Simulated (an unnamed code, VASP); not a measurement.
# LaCuSeO in two plane-wave programs, part 2 of 2

One calculation is typed for both programs; each brings its own data sets and cutoff. How far apart do they land?

VASP 6.6.1 and the unnamed code.

So far: Set-up; the unnamed code: band structure, HSE06.

### 3. VASP: band structure, HSE06

Level of this step: HSE06, no spin polarisation; plane waves and PAW (La, Se, Cu, O) (VASP).

The same cell, functional, mesh and smearing now go to VASP, with its own data sets and cutoff.

Lines of VASP's logs that name or quote its potential files are left out.

The input, INCAR:

```
SYSTEM = LaCuSeO
PREC = Accurate
ENCUT = 460
EDIFF = 1E-06
NELM = 100
ISMEAR = 0
SIGMA = 0.03
LREAL = .FALSE.
ALGO = Normal
LHFCALC = .TRUE.
AEXX = 0.25
GGA = PE
HFSCREEN = 0.2
LASPH = .TRUE.
NBANDS = 42
PRECFOCK = Fast
LORBIT = 11
LWAVE = .FALSE.
LCHARG = .FALSE.
KPAR = 4
```

The input, POSCAR:

```
LaCuSeO
1.0
    4.0671200000      0.0000000000      0.0000000000
    0.0000000000      4.0671200000      0.0000000000
    0.0000000000      0.0000000000      8.7975000000
La Se Cu O
2 2 2 2
Direct
    0.0000000000      0.5000000000      0.8615238385
    0.5000000000      0.0000000000      0.1384761615
    0.0000000000      0.5000000000      0.3353802101
    0.5000000000      0.0000000000      0.6646197899
    0.0000000000      0.0000000000      0.5000000000
    0.5000000000      0.5000000000      0.5000000000
    0.0000000000      0.0000000000      0.0000000000
    0.5000000000      0.5000000000      0.0000000000
```

The input, KPOINTS:

```
Automatic mesh
0
Gamma
4 4 2
0 0 0
```

The input, KPOINTS_OPT:

```
Line mode
8
Line-mode
Reciprocal
  0.00000000   0.00000000   0.00000000 GAMMA
  0.00000000   0.50000000   0.00000000 X

  0.00000000   0.50000000   0.00000000 X
  0.50000000   0.50000000   0.00000000 M

  0.50000000   0.50000000   0.00000000 M
  0.00000000   0.00000000   0.00000000 GAMMA

  0.00000000   0.00000000   0.00000000 GAMMA
  0.00000000   0.00000000   0.50000000 Z

  0.00000000   0.00000000   0.50000000 Z
  0.00000000   0.50000000   0.50000000 R

  0.00000000   0.50000000   0.50000000 R
  0.50000000   0.50000000   0.50000000 A

  0.50000000   0.50000000   0.50000000 A
  0.00000000   0.00000000   0.50000000 Z

  0.00000000   0.50000000   0.00000000 X
  0.00000000   0.50000000   0.50000000 R

  0.50000000   0.50000000   0.00000000 M
  0.50000000   0.50000000   0.50000000 A
```

PAW data sets: La, Se, Cu and O (PBE family, release 64).

The run is started by

```sh
> mpirun -np 8 vasp_std
```

Numbers of over 12 decimals in the logs are rounded to 6 here.

The program printed:

```text
[banner, memory and clock lines left out]
running    8 mpi-ranks, on    1 nodes
 distrk:  each k-point on    2 cores,    4 groups
 distr:  one band on    1 cores,    2 groups

 POSCAR found type information on POSCAR LaSeCuO
 POSCAR found :  4 types and       8 ions
|                                                                             |
|           W    W    AA    RRRRR   N    N  II  N    N   GGGG   !!!           |
|           W    W   A  A   R    R  NN   N  II  NN   N  G    G  !!!           |
|           W    W  A    A  R    R  N N  N  II  N N  N  G       !!!           |
|           W WW W  AAAAAA  RRRRR   N  N N  II  N  N N  G  GGG   !            |
|           WW  WW  A    A  R   R   N   NN  II  N   NN  G    G                |
|           W    W  A    A  R    R  N    N  II  N    N   GGGG   !!!           |
|                                                                             |
|     For optimal performance we recommend to set                             |
|       NCORE = 2 up to number-of-cores-per-socket                            |
|     NCORE specifies how many cores store one orbital (NPAR=cpu/NCORE).      |
|     This setting can greatly improve the performance of VASP for DFT.       |
|     The default, NCORE=1 might be grossly inefficient on modern             |
|     multi-core architectures or massively parallel machines. Do your        |
|     Unfortunately you need to use the default for GW and RPA                |
|     calculations (for HF NCORE is supported but not extensively tested      |
|     yet).                                                                   |
|                                                                             |

 LDA part: xc-table for (Slater+PW92), standard interpolation
 found WAVECAR, reading the header
 POSCAR, INCAR and KPOINTS ok, starting setup
 FFT: planning ... GRIDC
 FFT: planning ... GRID_SOFT
 FFT: planning ... GRID
 reading WAVECAR
 the WAVECAR file was read successfully
 initial charge from wavefunction
 entering main loop
       N       E                     dE             d eps       ncg     rms          rms(c)
DAV:   1    -0.582962159297E+02   -0.58296E+02   -0.75493E+00  1824   0.480E+01    0.473E+00
DAV:   2    -0.580005866796E+02    0.29563E+00   -0.31759E+00  1384   0.422E+01    0.191E+00
DAV:   3    -0.580622211471E+02   -0.61634E-01   -0.63642E-01  1904   0.719E+00    0.135E+00
DAV:   4    -0.580589319028E+02    0.32892E-02   -0.90589E-02  1712   0.620E+00    0.836E-01
DAV:   5    -0.580597269127E+02   -0.79501E-03   -0.26925E-02  1992   0.208E+00    0.518E-01
DAV:   6    -0.580595900756E+02    0.13684E-03   -0.63930E-03  1768   0.111E+00    0.285E-01
DAV:   7    -0.580597501106E+02   -0.16003E-03   -0.14946E-03  2000   0.419E-01    0.165E-01
DAV:   8    -0.580597173651E+02    0.32745E-04   -0.25663E-04  1984   0.133E-01    0.940E-02
DAV:   9    -0.580597265815E+02   -0.92164E-05   -0.97459E-05  1912   0.836E-02    0.541E-02
DAV:  10    -0.580597272379E+02   -0.65646E-06   -0.11949E-05  1832   0.314E-02    0.307E-02
DAV:  11    -0.580597284782E+02   -0.12402E-05   -0.76113E-06  1508   0.203E-02    0.178E-02
DAV:  12    -0.580597292167E+02   -0.73852E-06   -0.94770E-07   890   0.108E-02
   1 F= -.58059729E+02 E0= -.58059729E+02  d E =-.233788E-27
 Start KPOINTS_OPT (optional k-point list driver)
k-point batch [1-12\72]
       N       E                     dE             ncg
DAV:   1     0.846416575702E+04   -0.44544E+04     1016
DAV:   2     0.104980680036E+04   -0.74144E+04     1088
DAV:   3    -0.150719541408E+04   -0.25570E+04     1584
DAV:   4    -0.221826344783E+04   -0.71107E+03     1848
DAV:   5    -0.228121794230E+04   -0.62954E+02     1952
DAV:   6    -0.228601979357E+04   -0.48019E+01     2000
DAV:   7    -0.228666063483E+04   -0.64084E+00     1992
DAV:   8    -0.228678861900E+04   -0.12798E+00     2000
DAV:   9    -0.228681449719E+04   -0.25878E-01     1984
DAV:  10    -0.228682000601E+04   -0.55088E-02     1992
DAV:  11    -0.228682114469E+04   -0.11387E-02     1968
DAV:  12    -0.228682137350E+04   -0.22881E-03     1560
DAV:  13    -0.228682142160E+04   -0.48097E-04     1304
DAV:  14    -0.228682143139E+04   -0.97860E-05     1160
DAV:  15    -0.228682143328E+04   -0.18938E-05     1016
DAV:  16    -0.228682143359E+04   -0.30864E-06      896
[...]
k-point batch [61-72\72]
       N       E                     dE             ncg
DAV:   1     0.821120637801E+04   -0.15935E+05     1008
DAV:   2     0.932964328368E+03   -0.72782E+04     1096
DAV:   3    -0.153770619612E+04   -0.24707E+04     1560
DAV:   4    -0.226174481044E+04   -0.72404E+03     1828
DAV:   5    -0.233612519240E+04   -0.74380E+02     1992
DAV:   6    -0.234072177595E+04   -0.45966E+01     2000
DAV:   7    -0.234135487025E+04   -0.63309E+00     1976
DAV:   8    -0.234148752254E+04   -0.13265E+00     2000
DAV:   9    -0.234151294406E+04   -0.25422E-01     1976
DAV:  10    -0.234151777997E+04   -0.48359E-02     1992
DAV:  11    -0.234151867725E+04   -0.89728E-03     1960
DAV:  12    -0.234151885405E+04   -0.17681E-03     1728
DAV:  13    -0.234151888710E+04   -0.33051E-04     1232
DAV:  14    -0.234151889316E+04   -0.60556E-05     1120
DAV:  15    -0.234151889425E+04   -0.10888E-05      992
DAV:  16    -0.234151889444E+04   -0.19680E-06      872
```

From OUTCAR (step 3):

```text
ion  position               nearest neighbor table
   1  0.000  0.500  0.862-   7 2.37   8 2.37   7 2.37   8 2.37
   2  0.500  0.000  0.138-   7 2.37   8 2.37   8 2.37   7 2.37
   3  0.000  0.500  0.335-   5 2.50   6 2.50   5 2.50   6 2.50
   4  0.500  0.000  0.665-   5 2.50   6 2.50   6 2.50   5 2.50
   5  0.000  0.000  0.500-   3 2.50   4 2.50   3 2.50   4 2.50
   6  0.500  0.500  0.500-   3 2.50   4 2.50   4 2.50   3 2.50
   7  0.000  0.000  0.000-   1 2.37   2 2.37   1 2.37   2 2.37
   8  0.500  0.500  0.000-   1 2.37   2 2.37   2 2.37   1 2.37

  LATTYP: Found a simple tetragonal cell.
 ALAT       =     4.0671200000
 C/A-ratio  =     2.1630785421

 Subroutine GETGRP returns: Found 16 space group operations
 (whereof  8 operations were pure point group operations)

The static configuration has the point symmetry D_2d.
 The point group associated with its full space group is D_4h.

 Found     12 irreducible k-points:

   k-points           NKPTS =     12   k-points in BZ     NKDIM =     32   number of bands    NBANDS=     42

   dimension x,y,z NGX =    28 NGY =   28 NGZ =   64
   dimension x,y,z NGXF=    56 NGYF=   56 NGZF=  128

   ENCUT  =  460.0 eV  33.81 Ry    5.81 a.u.   7.11  7.11 15.38*2*pi/ulx,y,z

   NELECT =      68.0000    total number of electrons

 k-points in reciprocal lattice and weights: Automatic mesh
   0.00000000  0.00000000  0.00000000       0.031
   0.25000000  0.00000000  0.00000000       0.125
   0.50000000  0.00000000  0.00000000       0.062
   0.25000000  0.25000000  0.00000000       0.125
   0.50000000  0.25000000  0.00000000       0.125
   0.50000000  0.50000000  0.00000000       0.031
   0.00000000  0.00000000  0.50000000       0.031
   0.25000000  0.00000000  0.50000000       0.125
   0.50000000  0.00000000  0.50000000       0.062
   0.25000000  0.25000000  0.50000000       0.125
   0.50000000  0.25000000  0.50000000       0.125
   0.50000000  0.50000000  0.50000000       0.031

  exchange ACFDT corr.  =         0.00000000  see jH, gK, PRB 81, 115126

 average (electrostatic) potential at core
       1 -93.1950       2 -93.1950       3 -47.5654       4 -47.5654       5 -55.6888
       6 -55.6888       7 -61.8047       8 -61.8047

 E-fermi :   6.5910

 k-point     1 :       0.0000    0.0000    0.0000
  band No.  band energies     occupation
    ...
     30       4.3521      2.00000
     31       4.3521      2.00000
     32       5.9756      2.00000
     33       6.3650      2.00000
     34       6.3650      2.00000
     35       9.0714      0.00000
     36       9.1072      0.00000
     37       9.2676      0.00000
     38      10.1497      0.00000
     39      10.8671      0.00000
    ...

 k-point     2 :       0.2500    0.0000    0.0000
  band No.  band energies     occupation
    ...
     30       3.7704      2.00000
     31       4.9115      2.00000
     32       5.4084      2.00000
     33       5.6674      2.00000
     34       6.1341      2.00000
     35       9.6324      0.00000
     36       9.6528      0.00000
     37      10.7464      0.00000
     38      10.7750      0.00000
     39      10.7800      0.00000
    ...

 k-point     3 :       0.5000    0.0000    0.0000
  band No.  band energies     occupation
    ...
     30       3.4812      2.00000
     31       5.3001      2.00000
     32       5.3001      2.00000
     33       5.5438      2.00000
     34       5.5439      2.00000
     35       9.6261      0.00000
     36       9.6261      0.00000
     37      10.2066      0.00000
     38      10.2066      0.00000
     39      11.4739      0.00000
    ...

  energy-cutoff  :      460.00
  volume of cell :      145.52
      direct lattice vectors                 reciprocal lattice vectors
     4.067120000  0.000000000  0.000000000     0.245874230  0.000000000  0.000000000
     0.000000000  4.067120000  0.000000000     0.000000000  0.245874230  0.000000000
     0.000000000  0.000000000  8.797500000     0.000000000  0.000000000  0.113668656

 POSITION                                       TOTAL-FORCE (eV/Angst)
 -----------------------------------------------------------------------------------
      0.00000      2.03356      7.57926         0.000000      0.000000     -0.056703
      2.03356      0.00000      1.21824         0.000000     -0.000000      0.056703
      0.00000      2.03356      2.95051         0.000000      0.000000     -0.427599
      2.03356      0.00000      5.84699         0.000000      0.000000      0.427599
      0.00000      0.00000      4.39875         0.000000      0.000000      0.000000
      2.03356      2.03356      4.39875         0.000000      0.000000      0.000000
      0.00000      0.00000      0.00000         0.000000      0.000000      0.000000
      2.03356      2.03356      0.00000        -0.000000      0.000000      0.000000
 -----------------------------------------------------------------------------------
    total drift:                                0.000001      0.000018     -0.000004

  FREE ENERGIE OF THE ION-ELECTRON SYSTEM (eV)
  ---------------------------------------------------
  free  energy   TOTEN  =       -58.0597292167 eV

  energy  without entropy=      -58.0597292167  energy(sigma->0) =      -58.05972922

 total charge
# of ion       s       p       d       f       tot
--------------------------------------------------
    1        2.027   5.689   0.613   0.191   8.519
    2        2.027   5.689   0.613   0.191   8.519
    3        1.435   2.478   0.039   0.000   3.953
    4        1.435   2.478   0.039   0.000   3.953
    5        0.310   0.309   9.379   0.000   9.998
    6        0.310   0.309   9.379   0.000   9.998
    7        1.580   3.508   0.000   0.000   5.088
    8        1.580   3.508   0.000   0.000   5.088
--------------------------------------------------
tot         10.704  23.967  20.063   0.381  55.115

[... 3 further parts left out ...]
```

This run has no spin polarisation, although Cu can carry a moment. The k-mesh is coarse for exact exchange; levels may shift by about 0.1 eV on a finer one.

### 4. Comparison

Known differences besides the PAW data sets themselves: exact exchange at q = 0 is treated differently, which shows on coarse meshes; VASP keeps PBE cores, the unnamed code makes them for the functional; the data sets hold 104 valence electrons in the unnamed code (default PAW (the set named soft_2) files) and 68 in VASP; the cutoff is 420 eV in the unnamed code and 460 eV in VASP; VASP takes a coarser grid for exact exchange (PRECFOCK = Fast). Total energies have different zeros and are not compared.

Both answers:

```
                     quantity  unnamed  VASP  difference
gap over the path points (eV)   2.709  2.706      +0.003
```

Forces (eV/Å; atoms numbered as in POSCAR):

```
atom       unnamed x, y, z          VASP x, y, z
 La1  0.000, 0.000, -0.065  0.000, 0.000, -0.057
 La2   0.000, 0.000, 0.065   0.000, 0.000, 0.057
 Se3  0.000, 0.000, -0.412  0.000, 0.000, -0.428
 Se4   0.000, 0.000, 0.412   0.000, 0.000, 0.428
 Cu5   0.000, 0.000, 0.000   0.000, 0.000, 0.000
 Cu6   0.000, 0.000, 0.000   0.000, 0.000, 0.000
  O7   0.000, 0.000, 0.000   0.000, 0.000, 0.000
  O8   0.000, 0.000, 0.000   0.000, 0.000, 0.000
```

Levels at points of the path, from each program's valence-band top (eV; 4 filled, then empty):

```
k (reciprocal lattice)                                 unnamed                                    VASP
     0.000 0.000 0.000    -2.02 -0.39 0.00 0.00 2.71 2.73 2.90    -2.01 -0.39 0.00 0.00 2.71 2.74 2.90
     0.000 0.429 0.000  -1.09 -1.02 -1.01 -0.64 3.18 3.46 3.71  -1.08 -1.02 -1.01 -0.64 3.18 3.46 3.73
     0.286 0.500 0.000  -1.93 -1.93 -1.41 -1.41 3.15 3.15 4.57  -1.92 -1.92 -1.41 -1.41 3.16 3.16 4.58
     0.286 0.286 0.000  -1.82 -1.61 -1.25 -1.03 3.32 3.35 4.55  -1.81 -1.60 -1.25 -1.02 3.33 3.35 4.57
     0.000 0.000 0.071  -2.02 -0.42 -0.01 -0.01 2.73 2.74 2.90  -2.01 -0.42 -0.01 -0.01 2.73 2.75 2.91
     0.000 0.000 0.500  -1.93 -0.94 -0.10 -0.10 2.85 3.03 3.25  -1.93 -0.93 -0.10 -0.10 2.87 3.04 3.24
     0.000 0.429 0.500  -0.97 -0.92 -0.91 -0.66 3.26 3.36 3.74  -0.96 -0.92 -0.91 -0.65 3.26 3.36 3.76
     0.357 0.500 0.500  -2.21 -2.21 -1.69 -1.69 3.68 3.68 4.55  -2.20 -2.20 -1.68 -1.68 3.68 3.68 4.56
     0.286 0.286 0.500  -1.81 -1.61 -1.24 -0.96 3.36 3.74 4.44  -1.80 -1.61 -1.23 -0.95 3.37 3.75 4.45
     0.000 0.500 0.143  -1.05 -1.05 -0.82 -0.82 3.26 3.26 3.85  -1.05 -1.05 -0.81 -0.81 3.27 3.27 3.87
```

The forces differ by 5.0 meV/Å r.m.s., which is 4.0 % of the r.m.s. force of 0.12 eV/Å (both taken over all components). Among the levels compared (up to four filled and three empty ones at each point), filled levels agree within 13 meV and empty ones within 20 meV.

### 5. What came out

```yaml
difference_in_gap_over_the_path_points_band_structure_hse06: 0.0033 eV
```

The difference in gap over the path points is 0.0033 eV (band structure, HSE06), within the 0.08 eV picked in this series as the mark of a large difference. Differences of this kind measure data sets and numerical settings, not the functional's error against experiment.

[Lines on the potential files, build, host, timing and source positions are cut from VASP's logs without a mark.]

[Logs are printed without paths, hosts, clocks, repeated set-up lines and the standing remarks that a program may print on its own settings, such as how far it seeks lower states.]

[Hosts, paths, dates, database ids (printed as entryN), source tags and the programs' standing remarks are cut or masked in the printed files.]
